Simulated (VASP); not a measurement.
# Sr3Mg: single point with PBEsol

The system is Sr3Mg.

```
Sr Mg
1.0
     4.20784    0.00000    0.00000
    -2.10392    3.64409    0.00000
     0.00000    0.00000   12.37335
Sr Mg
3 1
Direct
  0.66695 0.33117 0.00107
  0.99713 0.99639 0.28415
  0.99880 0.00301 0.71464
  0.68031 0.34332 0.50051
```

```json
{
 "Program": "VASP 6.6.1",
 "Task": "single point",
 "Functional": "PBEsol",
 "Potentials or basis": "VASP PAW PBE potentials, release 64 (Sr_sv, Mg)",
 "Cutoff": "600 eV",
 "k mesh": "4 × 4 × 1",
 "Occupations": "fermi-dirac, width 0.1 eV",
 "Spin": "no spin polarisation",
 "Dipole correction": "no",
 "Further INCAR settings": "ALGO = Normal; EDIFF = 1e-06; NBANDS = 24"
}
```

```yaml
Pressure: -0.5 GPa
Largest_force: 0.082 eV/Å
```

Forces on the atoms (eV/Å):
```
Sr  -0.004  0.002 -0.027
Sr   0.020  0.024 -0.027
Sr   0.026  0.010  0.077
Mg  -0.041 -0.036 -0.024
```

Stress tensor (GPa, compression positive):
```
-0.30 -0.07  0.01
-0.07 -0.19 -0.02
 0.01 -0.02 -0.99
```

Levels at points of the mesh, in eV from the Fermi level:
```
           k point  band 12  band 13  band 14  band 15  band 16  band 17  band 18  band 19  band 20  band 21
(0.00, 0.00, 0.00)   -18.23    -4.38    -2.96    -2.76    -0.76     0.23     1.74     2.05     2.29     2.29
(0.50, 0.00, 0.00)   -18.28    -2.06    -1.37    -0.75    -0.69     0.10     0.15     0.47     0.59     1.33
(0.00, 0.50, 0.00)   -18.28    -2.04    -1.40    -0.75    -0.67     0.11     0.15     0.47     0.55     1.34
(0.50, 0.50, 0.00)   -18.28    -2.04    -1.39    -0.76    -0.67     0.11     0.16     0.47     0.56     1.32
```

Run time: 59 s on 1 thread of Intel Xeon 8481C, on a shared host, peak memory 0.37 GiB.

Caveat: the k points lie up to 0.51 Å⁻¹ apart; the PAW data sets were made with another functional, which shifts forces and pressure a little.
